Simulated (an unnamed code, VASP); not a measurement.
**Cross-check of InF between VASP and the unnamed code**

Wanted: the spread between two codes on one cell, functional and k mesh. The two relaxations start from unlike cells of this crystal (the structure described is the unnamed code's start), so only their ends are compared.

Calculated with the unnamed code; plane waves, with VASP 6.6.1 beside it; PBE.

The structure was built from a prototype and need not be the compound's stable phase.

## 1. Starting point

Symmetry: Cmcm, No. 63, orthorhombic system. The conventional cell has a = 3.609 Å, b = 10.188 Å, c = 3.698 Å, α = 90.00°, β = 90.00°, γ = 90.00°. Nearest to In lie 1 F at 2.35 Å. F has 1 In at 2.35 Å nearest. As first built, before any earlier steps moved the atoms or strained the cell (in the runner's words): all Cl replaced by F in the Cmcm structure of InCl. Farther neighbours and most contacts between anions are not listed.

Coordinates:

```cif
data_structure
_symmetry_space_group_name_H-M 'Cmcm'
_symmetry_Int_Tables_number 63
_cell_length_a 3.6087
_cell_length_b 10.1877
_cell_length_c 3.6978
_cell_angle_alpha 90.000
_cell_angle_beta 90.000
_cell_angle_gamma 90.000
_cell_volume 135.95
loop_
_atom_site_label
_atom_site_type_symbol
_atom_site_symmetry_multiplicity
_atom_site_Wyckoff_symbol
_atom_site_fract_x
_atom_site_fract_y
_atom_site_fract_z
_atom_site_occupancy
In1 In 4 c 0.50000 0.89030 0.25000 1
F1 F 4 c 0.00000 0.84043 0.75000 1
```

## 2. The unnamed code: relaxation of cell and atoms, PBE

The unnamed code runs on its default PAW (the set named soft_2) files.

The relaxed volume is the usual yardstick between codes: in a stiff, nearly cubic crystal its relative difference is about their pressure difference at one cell divided by the bulk modulus.

input.yaml

```yaml
crystal:
  lattice:
    - [1.80434108, -5.09386909, 0.0]
    - [1.80434108, 5.09386909, 0.0]
    - [0.0, 0.0, 3.69777554]
  atoms:
    - { symbol: In, position: [0.60969874, 0.39030126, 0.25] }
    - { symbol: In, position: [0.39030126, 0.60969874, 0.75] }
    - { symbol: F, position: [0.1595731, 0.8404269, 0.75] }
    - { symbol: F, position: [0.8404269, 0.1595731, 0.25] }
kpoints:
  mp_grid: { grid: [7, 7, 6] }
scf:
  occupations: { method: fermi_dirac, width: 0.05 }
hamiltonian:
  xc: pbe
output:
  forces: true
  stress: true
relax:
  f_tol: 0.02
  max_steps: 50
  cell: {}
```

Started as:

```bash
$ dft run input.yaml --threads 4 --pin off --max-ram 8192MiB --backend cpu --events-out ev --progress --plain --runs-dir out
```

Numbers of over 12 decimals in the logs are rounded to 6 here.

The log of the run:

```text
Engine: dft, aarch64-unknown-linux-gnu
Pseudopotentials: kind: paw
Pseudopotential: In, paw, valence charge 13, recommended cutoff 420 eV (normal), In.paw
Pseudopotential: F, paw, valence charge 7, recommended cutoff 420 eV (normal), F.paw
Functional definition: PBE
  parameter kappa = 0.804
  parameter beta = 0.066725
  exchange = pbe_x(kappa = kappa, mu = beta*pi^2/3)
  correlation = pbe_c(beta = beta)
Crystal: 4 atoms, lattice volume = 67.973 Å³
Basis set: ecut = 420 eV, 1319 PW (Γ), exchange–correlation on 80×80×50 points (8 copies of the dense FFT grid, shifted against one another)
Bands: 24, of which v1, the nominal top of the filled ones, is band 20 counted from 1 (19 counted from 0)
Symmetry: 8 space group operations
Space group: Cmcm (ITA 63), of the structure as read, at distance tolerance 4.1e-5 Å
k-points: 64 of 294
Non-local potential: In, projectors of the file, l = 0: 2, l = 1: 2, l = 2: 2, l = 3: 2
Non-local potential: F, projectors of the file, l = 0: 2, l = 1: 2, l = 2: 1
PAW form: soft (Blöchl's): semilocal exchange-correlation on the pseudo side does not see the compensation charge
PAW one-centre angular grid: In, 590 points (default); XC on 64 Gauss nodes
PAW one-centre angular grid: F, 110 points (default); XC on 64 Gauss nodes
Initial density: superposition of atomic densities (neutral atoms: chi_scale 0, normalization atom), corrected by the library's trained network
Initial wavefunctions: pseudopotential atomic-orbital guess
Functional: x = pbe(κ = 0.804, μ = 0.219515), c = pbe(β = 0.066725)
SCF iter   1: F=—  HF=-12812.701874 eV  |F-HF|=—  |Δ(HF+E_count)|=         —  Δρ=3.62e-3  dr2=9.37e-3  ethr=1.77e-3  ⟨swp⟩=6.0  Hψ=6587  notcnv=0
preconditioner: auto → none  [insulator: Δε(μ)=0.135 eV  Ē_g=15.221 eV  σ=0.050 eV  W_gap=0.53  n_scr=14 (ndim 8)  ℏωp=28.5 eV  f_vac=0.002  D(μ)=0.45/eV (n_scr^D=0)  ε∞_Penn≈4.5]
SCF iter   2: F=—  HF=-12812.700655 eV  |F-HF|=—  |Δ(HF+E_count)|=   1.22e-3  Δρ=1.22e-3  dr2=1.23e-3  ethr=2.34e-5  ⟨swp⟩=2.0  Hψ=3443  notcnv=0
SCF iter   3: F=—  HF=-12812.700648 eV  |F-HF|=—  |Δ(HF+E_count)|=   6.14e-6  Δρ=5.97e-4  dr2=2.09e-4  ethr=3.07e-6  ⟨swp⟩=2.0  Hψ=2689  notcnv=0
SCF iter   4: F=—  HF=-12812.700721 eV  |F-HF|=—  |Δ(HF+E_count)|=   7.28e-5  Δρ=2.45e-4  dr2=3.01e-5  ethr=5.22e-7  ⟨swp⟩=2.6  Hψ=2452  notcnv=0
SCF iter   5: F=—  HF=-12812.700775 eV  |F-HF|=—  |Δ(HF+E_count)|=   5.33e-5  Δρ=4.83e-5  dr2=9.23e-7  ethr=7.52e-8  ⟨swp⟩=2.0  Hψ=2049  notcnv=0
SCF iter   6: F=-12812.700776 eV  HF=-12812.700776 eV  |F-HF|=1.36e-8  |Δ(HF+E_count)|=   1.43e-6  Δρ=4.81e-6  dr2=1.05e-8  ethr=2.50e-10  ⟨swp⟩=5.0  Hψ=6057  notcnv=0
SCF 1 converged in 6 iterations: F = -12812.700776 eV  dr2 = 1.05e-8
  greatest PAW one-centre occupation: 0.985 electrons in one spin orbital (limit 2), on the In atom at site 1 (counted from 0), in its partial waves of l = 2
relax step   1: F+E_penalty+E_count = -12812.70077598 eV  Δ(F+E_penalty+E_count) = +0.000e0 eV  max|allowed force component| = 7.023e-1 eV/Å  Δτ_max = 0.0000 Å  P = +9.864 GPa  Ω = 67.973 Å³  (6 SCF iters, dr2 threshold 1.00e-7 eV, accepted)
[...]
relax step  26: F+E_penalty+E_count = -12813.43505055 eV  Δ(F+E_penalty+E_count) = -4.388e-3 eV  max|allowed force component| = 1.251e-3 eV/Å  Δτ_max = 0.0000 Å  P = +0.028 GPa  Ω = 92.986 Å³  stress off target by 1.21e-1 GPa  SCF on the basis re-selected at this cell (its energy is not comparable with the rows above)  (6 SCF iters)
[...]
relax step  27: F+E_penalty+E_count = -12813.43470853 eV  Δ(F+E_penalty+E_count) = +3.420e-4 eV  max|allowed force component| = 2.670e-3 eV/Å  Δτ_max = 0.0066 Å  P = +0.027 GPa  Ω = 93.403 Å³  energy of the carried Pulay correction = -7.520e-4 eV  (6 SCF iters, dr2 threshold 3.64e-8 eV, accepted)
[...]
relax step  28: F+E_penalty+E_count = -12813.43445808 eV  Δ(F+E_penalty+E_count) = +2.505e-4 eV  max|allowed force component| = 2.517e-3 eV/Å  Δτ_max = 0.0014 Å  P = +0.014 GPa  Ω = 93.545 Å³  energy of the carried Pulay correction = -1.025e-3 eV  (8 SCF iters, accepted)
[...]
relax step  29: F+E_penalty+E_count = -12813.43563064 eV  Δ(F+E_penalty+E_count) = -1.173e-3 eV  max|allowed force component| = 2.811e-3 eV/Å  Δτ_max = 0.0000 Å  P = +0.020 GPa  Ω = 93.545 Å³  stress off target by 3.32e-2 GPa  SCF on the basis re-selected at this cell (its energy is not comparable with the rows above)  (6 SCF iters)
basis re-selected at this cell: Δ(F+E_penalty+E_count) = -1.173e-3 eV, ΔP = +0.006 GPa vs the last step (what re-selecting the basis moved, of the pressure what is left beyond the Pulay correction that the steps carried, after the strain that the cell walked since its last selection, with what the two solves' SCF thresholds leave and, on support functions, any second-order correction that the steps lacked; it is no m [...]
SCF converged after 6 iterations
Free energy (F): -12813.435631 eV
Harris-Foulkes:  -12813.435631 eV  (|F-HF|=7.28e-12)
Internal energy: -12813.435631 eV  (E = F + TS)
E sigma→0 (E₀):  -12813.435631 eV
Fermi energy:    5.417034 eV
--- Per-component energies (eV) ---
  E_band       = -226.945407
  E_kinetic    = 889.321885
  E_local      = -4311.733371  (includes V_loc(G=0)·N_el)
  E_nonlocal   = 879.179127
  E_hartree    = 1720.577102
  E_xc         = -591.240840
  E_vxc        = -403.171600  (∫ρ·V_xc dr)
  E_paw        = -8700.193001  (= ΣΔE_a)
  E_vpaw       = -721.699686  (= ΣTr[D̂ρ^β])
  E_aug_tail   = 0.004127  (compensation charges beyond the density's cutoff)
  E_ewald      = -2699.350661
  E_smearing   = -0.000000  (= −TS)
  E_closure    = 0.000000  (closes the sum)
  Σ components = -12813.435631   (vs F -12813.435631, Δ=0.00e0)
--- Forces (eV/Å), atoms counted from 1 ---
  atom   1  In     0.00000000    -0.00202978     0.00000000
  atom   2  In     0.00000000     0.00202978     0.00000000
  atom   3  F      0.00000000    -0.00281132     0.00000000
  atom   4  F      0.00000000     0.00281132     0.00000000
  max |Σ_I F_I| component: 4.34e-19 eV/Å
--- Stress (GPa, compression-positive) ---
        0.026686       0.000000       0.000000
        0.000000       0.033227       0.000000
        0.000000       0.000000       0.000055
  P = ⅓ Tr σ = 0.0200 GPa (0.200 kbar)
--- Relaxed structure (24 steps of the walk, 22 accepted, 5 SCFs on fresh bases) ---
  F+E_penalty+E_count = -12813.43563064 eV   max|allowed force component| = 2.811e-3 eV/Å   (the final SCF, on the basis selected at the relaxed cell)
  cell:  # Å, volume = 93.5445 Å³
    - [1.845075, -6.815883, 0.0]
    - [1.845075, 6.815883, 0.0]
    - [0.0, 0.0, 3.719224]
  atoms:
    - { symbol: In, position: [0.635489, 0.364511, 0.25] }
    - { symbol: In, position: [0.364511, 0.635489, 0.750000] }
    - { symbol: F, position: [0.194252, 0.805748, 0.750000] }
    - { symbol: F, position: [0.805748, 0.194252, 0.25] }
```

The job ended after 39 s (4 threads of Arm Neoverse V2, shared host; peak memory 0.47 GiB).

The column dr2 measures how far the density is from self-consistency, as an energy; F and HF (Harris–Foulkes) agree once it is small.

## 3. VASP: relaxation of cell and atoms, PBE

Its own start cell and the same functional, mesh and smearing now go to VASP, with its own data sets.

Lines of VASP's logs that name or quote its potential files are left out.

INCAR

```
SYSTEM = InF
PREC = Accurate
ENCUT = 600
EDIFF = 1E-07
NELM = 120
ISMEAR = -1
SIGMA = 0.05
LREAL = .FALSE.
ALGO = Normal
GGA = PE
NBANDS = 26
LORBIT = 11
LWAVE = .FALSE.
LCHARG = .FALSE.
ISIF = 3
IBRION = 2
NSW = 80
EDIFFG = -0.005
LASPH = .TRUE.
GGA_COMPAT = .FALSE.
NELMIN = 4
EFERMI = MIDGAP
KPAR = 2
```

POSCAR

```
InF
1.0
    1.8234160043     -6.1957712553      0.0000000000
    1.8234160043      6.1957712553      0.0000000000
    0.0000000000      0.0000000000      3.8293377730
In F
2 2
Direct
    0.6268308472      0.3731691528      0.2500000000
    0.3731691528      0.6268308472      0.7500000000
    0.1856757855      0.8143242145      0.7500000000
    0.8143242145      0.1856757855      0.2500000000
```

KPOINTS

```
Automatic mesh
0
Gamma
7 7 6
0 0 0
```

Potentials, in the order of the species: In_d and F (PBE family, release 64).

Started as:

```bash
$ mpirun -np 2 vasp_std
```

The log of the run:

```text
[banner, memory and clock lines left out]
running    2 mpi-ranks, on    1 nodes
 distrk:  each k-point on    1 cores,    2 groups
 distr:  one band on    1 cores,    1 groups

 POSCAR found type information on POSCAR InF
 POSCAR found :  2 types and       4 ions
 LDA part: xc-table for (Slater+PW92), standard interpolation
 POSCAR, INCAR and KPOINTS ok, starting setup
 FFT: planning ... GRIDC
 FFT: planning ... GRID_SOFT
 FFT: planning ... GRID
 WAVECAR not read
 entering main loop
       N       E                     dE             d eps       ncg     rms          rms(c)
DAV:   1     0.471524906301E+03    0.47152E+03   -0.21795E+04  3332   0.214E+03
DAV:   2     0.524183072373E+02   -0.41911E+03   -0.40388E+03  3568   0.500E+02
DAV:   3    -0.141983633220E+02   -0.66617E+02   -0.65078E+02  3900   0.202E+02
DAV:   4    -0.172784187357E+02   -0.30801E+01   -0.30695E+01  3980   0.460E+01
DAV:   5    -0.173697332408E+02   -0.91315E-01   -0.91273E-01  4096   0.768E+00    0.831E+00
DAV:   6    -0.153689316531E+02    0.20008E+01   -0.86125E+00  4494   0.233E+01    0.477E+00
DAV:   7    -0.153428101592E+02    0.26121E-01   -0.67575E-01  3420   0.472E+00    0.178E+00
DAV:   8    -0.153216706199E+02    0.21140E-01   -0.55800E-02  3830   0.188E+00    0.836E-01
DAV:   9    -0.153172134285E+02    0.44572E-02   -0.24470E-02  4556   0.148E+00    0.239E-01
DAV:  10    -0.153181591812E+02   -0.94575E-03   -0.49554E-03  4350   0.535E-01    0.155E-01
DAV:  11    -0.153182211055E+02   -0.61924E-04   -0.50092E-04  4404   0.144E-01    0.886E-02
DAV:  12    -0.153182494992E+02   -0.28394E-04   -0.18785E-04  3804   0.824E-02    0.479E-02
DAV:  13    -0.153182464228E+02    0.30764E-05   -0.35623E-05  4758   0.494E-02    0.148E-02
DAV:  14    -0.153182464767E+02   -0.53917E-07   -0.33288E-06  4376   0.149E-02    0.607E-03
DAV:  15    -0.153182460831E+02    0.39358E-06   -0.14701E-06  4860   0.842E-03    0.795E-04
DAV:  16    -0.153182461241E+02   -0.40952E-07   -0.38173E-07  2904   0.351E-03
   1 F= -.15318246E+02 E0= -.15318243E+02  d E =-.153182E+02
[... from here on, the cycles between the ionic steps are left out ...]
   2 F= -.15322096E+02 E0= -.15322094E+02  d E =-.384938E-02
   3 F= -.15322872E+02 E0= -.15322870E+02  d E =-.462550E-02
  10 F= -.15344451E+02 E0= -.15344451E+02  d E =-.101624E-01
  11 F= -.15345087E+02 E0= -.15345087E+02  d E =-.635642E-03
  12 F= -.15345247E+02 E0= -.15345247E+02  d E =-.795617E-03
  13 F= -.15344797E+02 E0= -.15344797E+02  d E =0.450186E-03
  14 F= -.15345358E+02 E0= -.15345358E+02  d E =-.110775E-03
  15 F= -.15345357E+02 E0= -.15345357E+02  d E =-.110001E-03
  16 F= -.15345357E+02 E0= -.15345357E+02  d E =-.110449E-03
  17 F= -.15345408E+02 E0= -.15345408E+02  d E =-.501080E-04
 trial-energy change:   -0.000050  1 .order   -0.000049   -0.000057   -0.000042
 step:   8.0443(harm= 12.5548)  dis= 0.00048  next Energy=   -15.345440 (dE=-0.821E-04)
 bond charge predicted
       N       E                     dE             d eps       ncg     rms          rms(c)
DAV:   1    -0.153467002006E+02   -0.12926E-02   -0.72262E-02  3420   0.221E+00    0.237E-01
DAV:   2    -0.153459245985E+02    0.77560E-03   -0.25602E-03  4170   0.712E-01    0.136E-01
DAV:   3    -0.153454831753E+02    0.44142E-03   -0.37971E-04  4586   0.323E-01    0.346E-02
DAV:   4    -0.153454617675E+02    0.21408E-04   -0.15589E-04  4660   0.112E-01    0.206E-02
DAV:   5    -0.153454613471E+02    0.42039E-06   -0.10544E-05  3702   0.354E-02    0.134E-02
DAV:   6    -0.153454607884E+02    0.55873E-06   -0.16396E-06  5102   0.176E-02    0.501E-03
DAV:   7    -0.153454608016E+02   -0.13208E-07   -0.33527E-07  3054   0.557E-03
  18 F= -.15345461E+02 E0= -.15345461E+02  d E =-.103320E-03
 curvature:  -6.11 expect dE=-0.238E-04 dE for cont linesearch -0.101E-04
 trial: gam=-0.16169 g(F)=  0.225E-05 g(S)=  0.165E-05 ort = 0.599E-05 (trialstep = 0.429E+01)
 search vector abs. value=  0.253E-05
 reached required accuracy - stopping structural energy minimisation
```

Parts of OUTCAR (step 3):

```text
ion  position               nearest neighbor table
   1  0.627  0.373  0.250-   4 2.32   3 2.74   3 2.74   3 2.74   3 2.74   2 3.68   2 3.68
   2  0.373  0.627  0.750-   3 2.32   4 2.74   4 2.74   4 2.74   4 2.74   1 3.68   1 3.68
   3  0.186  0.814  0.750-   2 2.32   1 2.74   1 2.74   1 2.74   1 2.74
   4  0.814  0.186  0.250-   1 2.32   2 2.74   2 2.74   2 2.74   2 2.74

  LATTYP: Found a base centered orthorhombic cell.
 ALAT       =     3.6468320086
 B/A-ratio  =     3.3978923299
 C/A-ratio  =     1.0500450155

 Subroutine GETGRP returns: Found  8 space group operations
 (whereof  4 operations were pure point group operations)

The static configuration has the point symmetry C_2h.
 The point group associated with its full space group is D_2h.

 Found     64 irreducible k-points:

   k-points           NKPTS =     64   k-points in BZ     NKDIM =     64   number of bands    NBANDS=     26

   dimension x,y,z NGX =    54 NGY =   54 NGZ =   32
   dimension x,y,z NGXF=   108 NGYF=  108 NGZF=   64

   ENCUT  =  600.0 eV  44.10 Ry    6.64 a.u.  12.90 12.90  7.65*2*pi/ulx,y,z

   NELECT =      40.0000    total number of electrons

 k-points in reciprocal lattice and weights: Automatic mesh
   0.00000000  0.00000000  0.00000000       0.003
   0.14285714  0.00000000  0.00000000       0.014
   0.28571429  0.00000000  0.00000000       0.014
   0.42857143 -0.00000000  0.00000000       0.014
   0.14285714  0.14285714  0.00000000       0.007
   0.28571429  0.14285714  0.00000000       0.014
   0.42857143  0.14285714  0.00000000       0.014
  -0.42857143  0.14285714  0.00000000       0.014
  -0.28571429  0.14285714  0.00000000       0.014
[...]
0.42857143  0.42857143  0.50000000       0.007
  -0.42857143  0.42857143  0.50000000       0.007

 average (electrostatic) potential at core
       1 -97.4386       2 -97.4386       3 -76.2073       4 -76.2073

 E-fermi :   3.4625

 k-point     1 :       0.0000    0.0000    0.0000
  band No.  band energies     occupation
    ...
     16      -1.5464      2.00000
     17      -1.4987      2.00000
     18      -0.8025      2.00000
     19      -0.7857      2.00000
     20       1.8419      2.00000
     21       4.9361      0.00000
     22       9.6100      0.00000
     23       9.8014      0.00000
     24       9.8059      0.00000
     25      10.6819      0.00000
    ...

 k-point     2 :       0.1429    0.0000    0.0000
  band No.  band energies     occupation
    ...
     16      -1.4767      2.00000
     17      -1.4156      2.00000
     18      -0.8015      2.00000
     19      -0.3503      2.00000
     20       1.8827      2.00000
     21       5.2158      0.00000
     22       8.0947      0.00000
     23       9.0346      0.00000
     24       9.8482      0.00000
     25       9.8662      0.00000
    ...

 k-point     3 :       0.2857    0.0000    0.0000
  band No.  band energies     occupation
    ...
     16      -1.2971      2.00000
     17      -1.2425      2.00000
     18      -0.8218      2.00000
     19       0.3957      2.00000
     20       2.0760      2.00000
     21       5.5065      0.00000
     22       6.3320      0.00000
     23       7.1886      0.00000
     24       9.9510      0.00000
     25      10.0592      0.00000
    ...

  Total        0.0101093     -0.0012733     -0.0057152      0.0000000     -0.0000000      0.0000000
  in kB        0.1758180     -0.0221453     -0.0993967      0.0000000     -0.0000000      0.0000000
  external PRESSURE =       0.0180920 kB  Pullay stress =       0.0000000 kB

  energy-cutoff  :      600.00
  volume of cell :       92.12
      direct lattice vectors                 reciprocal lattice vectors
     1.837072454 -6.755558855  0.000000000     0.272172172 -0.074013122 -0.000000000
     1.837072454  6.755558855 -0.000000000     0.272172172  0.074013122  0.000000000
     0.000000000 -0.000000000  3.711510320     0.000000000  0.000000000  0.269432095

 POSITION                                       TOTAL-FORCE (eV/Angst)
 -----------------------------------------------------------------------------------
      1.83707     -1.81097      0.92788         0.000000      0.001287     -0.000000
      1.83707      1.81097      2.78363         0.000000     -0.001287      0.000000
      1.83707      4.13945      2.78363         0.000000      0.004659     -0.000000
      1.83707     -4.13945      0.92788         0.000000     -0.004659      0.000000
 -----------------------------------------------------------------------------------
    total drift:                               -0.000000     -0.000000      0.000000

  FREE ENERGIE OF THE ION-ELECTRON SYSTEM (eV)
  ---------------------------------------------------
  free  energy   TOTEN  =       -15.3454608016 eV

  energy  without entropy=      -15.3454607896  energy(sigma->0) =      -15.34546080

 reached required accuracy - stopping structural energy minimisation

 total charge
# of ion       s       p       d       tot
------------------------------------------
    1        1.137   0.191   9.866  11.193
    2        1.137   0.191   9.866  11.193
    3        1.742   4.304   0.000   6.046
    4        1.742   4.304   0.000   6.046
--------------------------------------------------
tot          5.757   8.990  19.731  34.477

[... 3 further parts left out ...]
```

CONTCAR:

```
InF
   1.00000000000000
     1.8370724540195016   -6.7555588553694816    0.0000000000000000
     1.8370724540195016    6.7555588553694816   -0.0000000000000000
     0.0000000000000000   -0.0000000000000000    3.7115103202446940
  In              F
     2     2
Direct
     0.6340352566837403    0.3659647433162595    0.2500000000000000
     0.3659647433162595    0.6340352566837403    0.7500000000000000
     0.1936261582610861    0.8063738417389138    0.7500000000000000
     0.8063738417389138    0.1936261582610861    0.2500000000000000
```

The run keeps the 8 symmetry operations of its start, so it cannot find a distortion of lower symmetry.

## 4. Comparison

Known differences besides the potentials themselves: the cutoff is 420 eV in the unnamed code and 600 eV in VASP; the unnamed code adds a Pulay correction to the stress that steers its cell, VASP none. Total energies have different zeros and are not compared.

The two programs side by side:

```tsv
quantity	unnamed code	VASP	difference
volume (Å³)	93.54	92.12	+1.54 %
edge a after relaxation, in the typed setting (Å)	7.061	7.001	+0.86 %
edge c after relaxation, in the typed setting (Å)	3.719	3.712	+0.21 %
```

## 5. What came out

| Quantity | Value |
| --- | --- |
| difference in volume (relaxation of cell and atoms, PBE) | 1.5 % |

What this shows: The difference in volume is 1.5 % (relaxation of cell and atoms, PBE), beyond the 1.2 % picked in this series as the mark of a large difference, as far as the stopping tolerances let one tell. What causes the difference of the relaxation of cell and atoms, PBE pair stays open here. Such differences can come from data sets, numerical settings and the points named under the comparisons, not from the functional's error against experiment.

[Lines on the potential files, build, host, timing and source positions are cut from VASP's logs without a mark.]

[Logs are printed without paths, hosts, clocks, repeated set-up lines and the standing remarks that a program may print on its own settings, such as how far it seeks lower states.]

[Hosts, paths, dates, database ids (printed as entryN), source tags and the programs' standing remarks are cut or masked in the printed files.]

[VASP runs that did not converge can be left out without a line of their own.]
